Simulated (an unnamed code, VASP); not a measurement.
## SnO2 in two plane-wave programs

Wanted: the spread between two codes on one cell, functional and k mesh. The structure shown is the end of the unnamed-code relaxation below.

Main program and level: unnamed code; plane waves, with VASP 6.6.1 beside it; PBEsol.

## Step 1: The starting structure

The structure is tetragonal, space group P4_2/mnm (No. 136). The conventional cell has a = 4.719 Å, b = 4.719 Å, c = 3.197 Å, α = 90.00°, β = 90.00°, γ = 90.00°. Sn has 6 O at 2.04 to 2.06 Å nearest. Nearest to O lie 3 Sn at 2.04 to 2.06 Å. Farther neighbours and most contacts between anions are not listed.

## Step 2: unnamed code: relaxation, PBEsol

The unnamed code runs on its PAW soft_1 files.

This run makes the geometry at which the two programs are then compared.

Contents of input.yaml:

```yaml
crystal:
  lattice:
    - [4.7685969899, 0.0, 0.0]
    - [0.0, 4.7685969899, 0.0]
    - [0.0, 0.0, 3.211367524]
  atoms:
    - { symbol: Sn, position: [0.0, 0.0, 0.0] }
    - { symbol: Sn, position: [0.5, 0.5, 0.5] }
    - { symbol: O, position: [0.3062986064, 0.3062986064, 0.0] }
    - { symbol: O, position: [0.1937013936, 0.8062986064, 0.5] }
    - { symbol: O, position: [0.6937013936, 0.6937013936, 0.0] }
    - { symbol: O, position: [0.8062986064, 0.1937013936, 0.5] }
kpoints:
  mp_grid: { grid: [6, 6, 9] }
scf:
  occupations: { method: fermi_dirac, width: 0.02 }
hamiltonian:
  xc: pbesol
  pseudopotentials: { kind: paw, paw: { folder: soft_1 }, xc_functional: pbe }
basis:
  ecutwfc: 600
output:
  forces: true
  stress: true
  write_density: true
  write_potential: true
  elf: true
  volumetric_format: npy
relax:
  f_tol: 0.005
  max_steps: 70
  cell: { stress_tol: 0.02, p_target: 5 }
```

Started as:

```sh
> dft run input.yaml --threads 4 --pin off --max-ram 10240MiB --backend cpu --events-out ev --progress --plain --runs-dir out
```

Numbers of over 12 decimals in the logs are rounded to 6 here.

The log of the run:

```text
Engine: dft, aarch64-unknown-linux-gnu
Pseudopotentials: kind: paw
Pseudopotential: Sn, paw, valence charge 14, recommended cutoff 420 eV (normal), soft_1/Sn.paw
Pseudopotential: O, paw, valence charge 6, recommended cutoff 420 eV (normal), soft_1/O.paw
Functional definition: PBEsol
  exchange = pbesol_x
  correlation = pbesol_c
Crystal: 6 atoms, lattice volume = 73.025 Å³
Basis set: ecut = 600 eV, 2441 PW (Γ), exchange–correlation on 80×80×54 points (8 copies of the dense FFT grid, shifted against one another)
Bands: 32, of which v1, the nominal top of the filled ones, is band 26 counted from 1 (25 counted from 0)
Symmetry: 16 space group operations
Space group: P42/mnm (ITA 136), of the structure as read, at distance tolerance 4.2e-5 Å
k-points: 50 of 324
Non-local potential: Sn, projectors of the file, l = 0: 2, l = 1: 2, l = 2: 2, l = 3: 1
Non-local potential: O, projectors of the file, l = 0: 2, l = 1: 2, l = 2: 1
PAW form: soft (Blöchl's): semilocal exchange-correlation on the pseudo side does not see the compensation charge
PAW frozen core: Sn, regenerated for the run's functional, and the local potential with it (the file was generated under x = pbe(κ = 0.804, μ = 0.219515), c = pbe(β = 0.066725))
PAW frozen core: O, regenerated for the run's functional, and the local potential with it (the file was generated under x = pbe(κ = 0.804, μ = 0.219515), c = pbe(β = 0.066725))
PAW one-centre angular grid: Sn, 590 points (default); XC on 64 Gauss nodes
PAW one-centre angular grid: O, 110 points (default); XC on 64 Gauss nodes
Initial density: superposition of atomic densities (chi_scale 0.1, normalization cell, long waves kept (reshape's long-wave potential 0.00 eV rms))
Initial wavefunctions: pseudopotential atomic-orbital guess
Functional: x = pbesol(κ = 0.804, μ = 0.123457), c = pbesol(β = 0.046)
SCF iter   1: F=—  HF=-14143.812558 eV  |F-HF|=—  |Δ(HF+E_count)|=         —  Δρ=6.92e-2  dr2=2.57e0  ethr=3.10e-3  ⟨swp⟩=6.2  Hψ=7325  notcnv=0
preconditioner: auto → Resta (q_TF=auto, 2.578 Å⁻¹)  ε∞=3.5  [insulator: Δε(μ)=1.298 eV  Ē_g=19.833 eV  σ=0.020 eV  W_gap=1.00  n_scr=18 (ndim 8)  ℏωp=31.3 eV  f_vac=0.000  D(μ)=0.00/eV (n_scr^D=0)  ε∞_Penn≈3.5]
SCF iter   2: F=—  HF=-14143.367760 eV  |F-HF|=—  |Δ(HF+E_count)|=   4.45e-1  Δρ=3.54e-2  dr2=6.69e-1  ethr=3.10e-3  ⟨swp⟩=3.0  Hψ=3511  notcnv=0  defer=88
SCF iter   3: F=—  HF=-14143.248913 eV  |F-HF|=—  |Δ(HF+E_count)|=   1.19e-1  Δρ=5.15e-3  dr2=1.65e-2  ethr=1.29e-3  ⟨swp⟩=2.8  Hψ=2826  notcnv=0  defer=88
SCF iter   4: F=—  HF=-14143.251533 eV  |F-HF|=—  |Δ(HF+E_count)|=   2.62e-3  Δρ=9.87e-4  dr2=4.81e-4  ethr=3.18e-5  ⟨swp⟩=3.0  Hψ=3024  notcnv=0  defer=88
SCF iter   5: F=—  HF=-14143.252108 eV  |F-HF|=—  |Δ(HF+E_count)|=   5.75e-4  Δρ=1.56e-4  dr2=2.43e-5  ethr=9.24e-7  ⟨swp⟩=2.3  Hψ=2517  notcnv=0  defer=88
SCF iter   6: F=—  HF=-14143.252125 eV  |F-HF|=—  |Δ(HF+E_count)|=   1.70e-5  Δρ=5.35e-5  dr2=1.86e-6  ethr=4.67e-8  ⟨swp⟩=2.0  Hψ=2693  notcnv=0  defer=88
SCF iter   7: F=-14143.252125 eV  HF=-14143.252125 eV  |F-HF|=4.55e-11  |Δ(HF+E_count)|=   6.39e-8  Δρ=1.09e-5  dr2=9.10e-8  ethr=1.92e-10  ⟨swp⟩=8.2  Hψ=11672  notcnv=0
SCF 1 converged in 7 iterations: F = -14143.252125 eV  dr2 = 9.10e-8
  greatest PAW one-centre occupation: 0.997 electrons in one spin orbital (limit 2), on the Sn atom at site 1 (counted from 0), in its partial waves of l = 2
relax step   1: F+E_penalty+E_count = -14143.25212515 eV  Δ(F+E_penalty+E_count) = +0.000e0 eV  max|allowed force component| = 4.768e-5 eV/Å  Δτ_max = 0.0000 Å  P = +0.002 GPa  Ω = 73.025 Å³  (7 SCF iters, dr2 threshold 1.00e-7 eV, accepted)
[...]
relax step   3: F+E_penalty+E_count = -14143.22484697 eV  Δ(F+E_penalty+E_count) = +4.176e-4 eV  max|allowed force component| = 1.060e-2 eV/Å  Δτ_max = 0.0028 Å  P = +5.064 GPa  Ω = 71.221 Å³  energy of the carried Pulay correction = +1.908e-4 eV  (4 SCF iters, dr2 threshold 2.98e-7 eV, accepted)
[...]
relax step   4: F+E_penalty+E_count = -14143.22476422 eV  Δ(F+E_penalty+E_count) = +8.275e-5 eV  max|allowed force component| = 2.197e-3 eV/Å  Δτ_max = 0.0003 Å  P = +5.030 GPa  Ω = 71.214 Å³  energy of the carried Pulay correction = +1.910e-4 eV  (3 SCF iters, dr2 threshold 3.34e-7 eV, accepted)
[...]
relax step   5: F+E_penalty+E_count = -14143.22479152 eV  Δ(F+E_penalty+E_count) = -2.730e-5 eV  max|allowed force component| = 1.331e-4 eV/Å  Δτ_max = 0.0000 Å  P = +4.998 GPa  Ω = 71.215 Å³  energy of the carried Pulay correction = +1.907e-4 eV  (4 SCF iters, dr2 threshold 5.22e-8 eV, accepted)
[...]
relax step   6: F+E_penalty+E_count = -14143.22460537 eV  Δ(F+E_penalty+E_count) = +1.862e-4 eV  max|allowed force component| = 1.037e-4 eV/Å  Δτ_max = 0.0000 Å  P = +4.997 GPa  Ω = 71.215 Å³  stress off target by 2.85e-3 GPa  SCF on the basis re-selected at this cell (its energy is not comparable with the rows above)  (5 SCF iters)
basis re-selected at this cell: Δ(F+E_penalty+E_count) = +1.862e-4 eV, ΔP = -0.001 GPa vs the last step (what re-selecting the basis moved, of the pressure what is left beyond the Pulay correction that the steps carried, after the strain that the cell walked since its last selection, with what the two solves' SCF thresholds leave and, on support functions, any second-order correction that the steps lacked; it is no m [...]
SCF converged after 5 iterations
Free energy (F): -14143.224605 eV
Harris-Foulkes:  -14143.224605 eV  (|F-HF|=3.64e-12)
Internal energy: -14143.224605 eV  (E = F + TS)
E sigma→0 (E₀):  -14143.224605 eV
Fermi energy:    10.098495 eV
--- Per-component energies (eV) ---
  E_band       = -114.589830
  E_kinetic    = 1018.016810
  E_local      = -3145.053255  (includes V_loc(G=0)·N_el)
  E_nonlocal   = 507.011362
  E_hartree    = 1431.185736
  E_xc         = -530.888466
  E_vxc        = -522.892349  (∫ρ·V_xc dr)
  E_paw        = -9230.185876  (= ΣΔE_a)
  E_vpaw       = -834.044872  (= ΣTr[D̂ρ^β])
  E_aug_tail   = 0.000884  (compensation charges beyond the density's cutoff)
  E_ewald      = -4194.022632
  E_core_change = 0.710831  (= ΣΔE_core)
  E_smearing   = -0.000000  (= −TS)
  E_closure    = 0.000000  (closes the sum)
  Σ components = -14143.224605   (vs F -14143.224605, Δ=0.00e0)
--- Forces (eV/Å), atoms counted from 1 ---
  atom   1  Sn     0.00000000     0.00000000    -0.00000000
  atom   2  Sn    -0.00000000    -0.00000000    -0.00000000
  atom   3  O      0.00010372     0.00010372     0.00000000
  atom   4  O     -0.00010372     0.00010372    -0.00000000
  atom   5  O     -0.00010372    -0.00010372    -0.00000000
  atom   6  O      0.00010372    -0.00010372     0.00000000
  max |Σ_I F_I| component: 1.73e-18 eV/Å
--- Stress (GPa, compression-positive) ---
        4.997154       0.000000       0.000000
        0.000000       4.997154       0.000000
        0.000000       0.000000       4.997741
  P = ⅓ Tr σ = 4.9973 GPa (49.973 kbar)
--- Band table (eV; the first three rows and the last of 50) ---
  k-point 0: bands = [... 22 lower, 8.2471, 8.7208, 8.7208, 9.5061, 10.6906, 15.5622, 15.6575, 15.6575, ... 2 higher]
  k-point 1: bands = [... 22 lower, 7.7701, 8.7548, 8.7548, 9.3985, 11.4920, 15.8272, 16.1866, 16.1866, ... 2 higher]
  k-point 2: bands = [... 22 lower, 7.1276, 8.6859, 8.6859, 9.0908, 12.9209, 16.3008, 17.4131, 17.4131, ... 2 higher]
  k-point 49: bands = [... 22 lower, 8.5555, 8.5555, 8.6679, 8.6679, 14.3393, 14.3393, 18.3080, 18.3080, ... 2 higher]
--- Relaxed structure (5 steps of the walk, 5 accepted, 1 SCFs on fresh bases) ---
  F+E_penalty+E_count = -14143.22460537 eV   max|allowed force component| = 1.037e-4 eV/Å   (the final SCF, on the basis selected at the relaxed cell)
  cell:  # Å, volume = 71.2145 Å³
    - [4.719358, 0, 0.0]
    - [0, 4.719358, 0.0]
    - [0.0, 0.0, 3.197443]
  atoms:
    - { symbol: Sn, position: [0, 0, 0.0] }
    - { symbol: Sn, position: [0.500000, 0.500000, 0.5] }
    - { symbol: O, position: [0.305898, 0.305898, 0.0] }
    - { symbol: O, position: [0.194102, 0.805898, 0.5] }
    - { symbol: O, position: [0.694102, 0.694102, 0.0] }
    - { symbol: O, position: [0.805898, 0.194102, 0.5] }
```

Together with a second run for the bands (not shown), it took 21 s on 4 threads of Arm Neoverse V1, shared host.

Reading the cycles: dr2 is the Hartree energy of the density residual (eV), the measure of convergence; HF is the Harris–Foulkes estimate of the energy, which meets the free energy F at convergence.

## Step 3: VASP: single point, PBEsol, pair 1

The same cell, functional, mesh and smearing now go to VASP, with its own data sets.

Lines of VASP's logs that name or quote its potential files are left out.

Contents of INCAR:

```
SYSTEM = SnO2
PREC = Accurate
ENCUT = 600
EDIFF = 1E-06
NELM = 120
ISMEAR = -1
SIGMA = 0.02
LREAL = .FALSE.
ALGO = Normal
GGA = PS
NBANDS = 32
LORBIT = 11
LWAVE = .FALSE.
LCHARG = .FALSE.
ISIF = 2
LASPH = .TRUE.
GGA_COMPAT = .FALSE.
EFERMI = MIDGAP
KPAR = 2
```

Contents of POSCAR:

```
SnO2
1.0
    4.7193579940      0.0000000000      0.0000000000
    0.0000000000      4.7193579940      0.0000000000
    0.0000000000      0.0000000000      3.1974428459
Sn O
2 4
Direct
    0.0000000000      0.0000000000      0.0000000000
    0.5000000000      0.5000000000      0.5000000000
    0.3058978248      0.3058978248      0.0000000000
    0.1941021752      0.8058978248      0.5000000000
    0.6941021752      0.6941021752      0.0000000000
    0.8058978248      0.1941021752      0.5000000000
```

Contents of KPOINTS:

```
Automatic mesh
0
Gamma
6 6 9
0 0 0
```

PAW data sets: Sn_d and O (PBE family, release 64).

Started as:

```sh
> mpirun -np 2 vasp_std
```

The log of the run:

```text
[banner, memory and clock lines left out]
running    2 mpi-ranks, on    1 nodes
 distrk:  each k-point on    1 cores,    2 groups
 distr:  one band on    1 cores,    1 groups

 POSCAR found type information on POSCAR SnO
 POSCAR found :  2 types and       6 ions
|                                                                             |
|               ----> ADVICE to this user running VASP <----                  |
|                                                                             |
|     You enforced a specific xc type in the INCAR file but a different       |
|     [... a line on the potential file left out ...]
|     I HOPE YOU KNOW WHAT YOU ARE DOING!                                     |
|                                                                             |

 LDA part: xc-table for (Slater+PW92), standard interpolation
 POSCAR, INCAR and KPOINTS ok, starting setup
 FFT: planning ... GRIDC
 FFT: planning ... GRID_SOFT
 FFT: planning ... GRID
 WAVECAR not read
 entering main loop
       N       E                     dE             d eps       ncg     rms          rms(c)
DAV:   1     0.661328442611E+03    0.66133E+03   -0.28567E+04  3552   0.278E+03
DAV:   2     0.582326416509E+02   -0.60310E+03   -0.57690E+03  3480   0.714E+02
DAV:   3    -0.399998482854E+02   -0.98232E+02   -0.96659E+02  3664   0.228E+02
DAV:   4    -0.450120572006E+02   -0.50122E+01   -0.49857E+01  3896   0.562E+01
DAV:   5    -0.451617508913E+02   -0.14969E+00   -0.14963E+00  4024   0.100E+01    0.151E+01
DAV:   6    -0.396333476877E+02    0.55284E+01   -0.19588E+01  5192   0.672E+01    0.599E+00
DAV:   7    -0.396954545361E+02   -0.62107E-01   -0.18305E+00  3728   0.792E+00    0.322E+00
DAV:   8    -0.396523353468E+02    0.43119E-01   -0.22940E-01  4576   0.472E+00    0.684E-01
DAV:   9    -0.396403626840E+02    0.11973E-01   -0.54318E-02  5144   0.366E+00    0.130E-01
DAV:  10    -0.396407657328E+02   -0.40305E-03   -0.39859E-03  4376   0.540E-01    0.438E-02
DAV:  11    -0.396408202030E+02   -0.54470E-04   -0.16551E-04  4824   0.111E-01    0.169E-02
DAV:  12    -0.396408228020E+02   -0.25990E-05   -0.15197E-05  3904   0.283E-02    0.126E-02
DAV:  13    -0.396408197564E+02    0.30456E-05   -0.11682E-05  4152   0.503E-02    0.204E-03
DAV:  14    -0.396408197878E+02   -0.31337E-07   -0.87305E-07  2336   0.826E-03
   1 F= -.39640820E+02 E0= -.39640820E+02  d E =-.114846E-14
```

Hardware: 2 MPI ranks of AMD EPYC 9R45 (Zen 5), shared host.

From OUTCAR (step 3):

```text
ion  position               nearest neighbor table
   1  0.000  0.000  0.000-   3 2.04   5 2.04   4 2.06   6 2.06   4 2.06   6 2.06   2 3.70   2 3.70
                             2 3.70   2 3.70   2 3.70   2 3.70   2 3.70   2 3.70
   2  0.500  0.500  0.500-   4 2.04   6 2.04   5 2.06   3 2.06   3 2.06   5 2.06   1 3.70   1 3.70
                             1 3.70   1 3.70   1 3.70   1 3.70   1 3.70   1 3.70
   3  0.306  0.306  0.000-   1 2.04   2 2.06   2 2.06
   4  0.194  0.806  0.500-   2 2.04   1 2.06   1 2.06
   5  0.694  0.694  0.000-   1 2.04   2 2.06   2 2.06
   6  0.806  0.194  0.500-   2 2.04   1 2.06   1 2.06

  LATTYP: Found a simple tetragonal cell.
 ALAT       =     4.7193579940
 C/A-ratio  =     0.6775164863

 Subroutine GETGRP returns: Found 16 space group operations
 (whereof  8 operations were pure point group operations)

The static configuration has the point symmetry D_2h.
 The point group associated with its full space group is D_4h.

 Found     50 irreducible k-points:

   k-points           NKPTS =     50   k-points in BZ     NKDIM =     50   number of bands    NBANDS=     32

   dimension x,y,z NGX =    40 NGY =   40 NGZ =   28
   dimension x,y,z NGXF=    80 NGYF=   80 NGZF=   56

   ENCUT  =  600.0 eV  44.10 Ry    6.64 a.u.   9.43  9.43  6.39*2*pi/ulx,y,z

   NELECT =      52.0000    total number of electrons

 k-points in reciprocal lattice and weights: Automatic mesh
   0.00000000  0.00000000  0.00000000       0.003
   0.16666667  0.00000000  0.00000000       0.012
   0.33333333  0.00000000  0.00000000       0.012
   0.50000000  0.00000000  0.00000000       0.006
   0.16666667  0.16666667  0.00000000       0.012
   0.33333333  0.16666667  0.00000000       0.025
   0.50000000  0.16666667  0.00000000       0.012
   0.33333333  0.33333333  0.00000000       0.012
   0.50000000  0.33333333  0.00000000       0.012
[...]
0.50000000  0.33333333  0.44444444       0.025
   0.50000000  0.50000000  0.44444444       0.006

 average (electrostatic) potential at core
       1 -99.0366       2 -99.0366       3 -67.7676       4 -67.7676       5 -67.7676
       6 -67.7676

 E-fermi :   6.6643

 k-point     1 :       0.0000    0.0000    0.0000
  band No.  band energies     occupation
    ...
     22       4.8045      2.00000
     23       4.8045      2.00000
     24       5.2801      2.00000
     25       5.2801      2.00000
     26       6.0740      2.00000
     27       7.2547      0.00000
     28      12.1146      0.00000
     29      12.2029      0.00000
     30      12.2029      0.00000
     31      16.3261      0.00000
    ...

 k-point     2 :       0.1667    0.0000    0.0000
  band No.  band energies     occupation
    ...
     22       4.7210      2.00000
     23       4.8117      2.00000
     24       4.8290      2.00000
     25       5.3002      2.00000
     26       5.9295      2.00000
     27       7.9656      0.00000
     28      11.8819      0.00000
     29      12.3273      0.00000
     30      12.4737      0.00000
     31      16.6111      0.00000
    ...

 k-point     3 :       0.3333    0.0000    0.0000
  band No.  band energies     occupation
    ...
     22       4.4150      2.00000
     23       4.8296      2.00000
     24       4.8528      2.00000
     25       5.3518      2.00000
     26       5.6234      2.00000
     27       9.2353      0.00000
     28      11.3865      0.00000
     29      12.6830      0.00000
     30      12.8485      0.00000
     31      16.9803      0.00000
    ...

  Total        2.4654151      2.4654151      2.6190646      0.0000000      0.0000000      0.0000000
  in kB       55.4666584     55.4666584     58.9234482      0.0000000      0.0000000      0.0000000
  external PRESSURE =      56.6189217 kB  Pullay stress =       0.0000000 kB

  energy-cutoff  :      600.00
  volume of cell :       71.21
      direct lattice vectors                 reciprocal lattice vectors
     4.719357994  0.000000000  0.000000000     0.211893228  0.000000000  0.000000000
     0.000000000  4.719357994  0.000000000     0.000000000  0.211893228  0.000000000
     0.000000000  0.000000000  3.197442846     0.000000000  0.000000000  0.312749922

 POSITION                                       TOTAL-FORCE (eV/Angst)
 -----------------------------------------------------------------------------------
      0.00000      0.00000      0.00000         0.000000      0.000000      0.000000
      2.35968      2.35968      1.59872         0.000000      0.000000      0.000000
      1.44364      1.44364      0.00000        -0.012712     -0.012712     -0.000000
      0.91604      3.80332      1.59872         0.012712     -0.012712     -0.000000
      3.27572      3.27572      0.00000         0.012712      0.012712      0.000000
      3.80332      0.91604      1.59872        -0.012712      0.012712      0.000000
 -----------------------------------------------------------------------------------
    total drift:                               -0.000000      0.000000     -0.000000

  FREE ENERGIE OF THE ION-ELECTRON SYSTEM (eV)
  ---------------------------------------------------
  free  energy   TOTEN  =       -39.6408197878 eV

  energy  without entropy=      -39.6408197878  energy(sigma->0) =      -39.64081979

 total charge
# of ion       s       p       d       tot
------------------------------------------
    1        0.885   1.120  10.397  12.401
    2        0.885   1.120  10.397  12.401
    3        1.552   3.501   0.000   5.054
    4        1.552   3.501   0.000   5.054
    5        1.552   3.501   0.000   5.054
    6        1.552   3.501   0.000   5.054
--------------------------------------------------
tot          7.978  16.245  20.793  45.017

[... 3 further parts left out ...]
```

The run ends at a pressure of 5.66 GPa, with forces up to 0.018 eV/Å.

## Step 4: Side by side

Known differences besides the potentials themselves: the unnamed code makes its cores anew for this functional, VASP keeps those of its PBE data sets; the unnamed code's pressure holds a Pulay correction, VASP's none. Total energies have different zeros and are not compared.

The two programs side by side:

```csv
quantity,unnamed code,VASP,difference
pressure (GPa),5.00,5.66,-0.66
gap on the k mesh (eV),1.184,1.181,+0.004
```

The largest component of a force difference here is 13 meV/Å. A gap on the mesh is an upper bound, since the band edges may lie between its points.

## Step 5: unnamed code: relaxation, PBEsol

This run makes the geometry at which the two programs are then compared. The cell compared in this pair holds 68.25 Å³, against 71.21 Å³ for the pair before.

The structure compared here is the end of the unnamed-code relaxation.

input.yaml: that of step 2 with these lines changed.

```diff
@@ -24,6 +24,2 @@
   stress: true
-  write_density: true
-  write_potential: true
-  elf: true
-  volumetric_format: npy
 relax:
@@ -31,2 +27,2 @@
   max_steps: 70
-  cell: { stress_tol: 0.02, p_target: 5 }
+  cell: { stress_tol: 0.02, p_target: 15 }
```

Started as:

```sh
> dft run input.yaml --threads 4 --pin off --max-ram 10240MiB --backend cpu --events-out ev --progress --plain --runs-dir out
```

The log of the run:

```text
[...]
Crystal: 6 atoms, lattice volume = 73.025 Å³
Basis set: ecut = 600 eV, 2441 PW (Γ), exchange–correlation on 80×80×54 points (8 copies of the dense FFT grid, shifted against one another)
Bands: 32, of which v1, the nominal top of the filled ones, is band 26 counted from 1 (25 counted from 0)
Symmetry: 16 space group operations
[...]
k-points: 50 of 324
[...]
cell:  # Å, volume = 68.2493 Å³
    - [4.638285, 0, 0.0]
    - [0, 4.638285, 0.0]
    - [0.0, 0.0, 3.172365]
  atoms:
    - { symbol: Sn, position: [0, 1.307336834082593e-19, 0.0] }
    - { symbol: Sn, position: [0.500000, 0.500000, 0.500000] }
    - { symbol: O, position: [0.305450, 0.305450, 0.0] }
    - { symbol: O, position: [0.194550, 0.805450, 0.500000] }
    - { symbol: O, position: [0.694550, 0.694550, 0.0] }
    - { symbol: O, position: [0.805450, 0.194550, 0.500000] }
[key lines of the parts left out:]
SCF converged after 5 iterations
Free energy (F): -14143.043248 eV
Fermi energy:    10.992530 eV
P = ⅓ Tr σ = 15.0087 GPa (150.087 kbar)
```

Together with a second run for the bands (not shown), it took 19 s on 4 threads of Arm Neoverse V1, shared host.

[end of part 1 of 2]

[Lines on the potential files, build, host, timing and source positions are cut from VASP's logs without a mark.]

[Logs are printed without paths, hosts, clocks, repeated set-up lines and the standing remarks that a program may print on its own settings, such as how far it seeks lower states.]

[Hosts, paths, dates, database ids (printed as entryN), source tags and the programs' standing remarks are cut or masked in the printed files.]

[VASP runs that did not converge can be left out without a line of their own.]
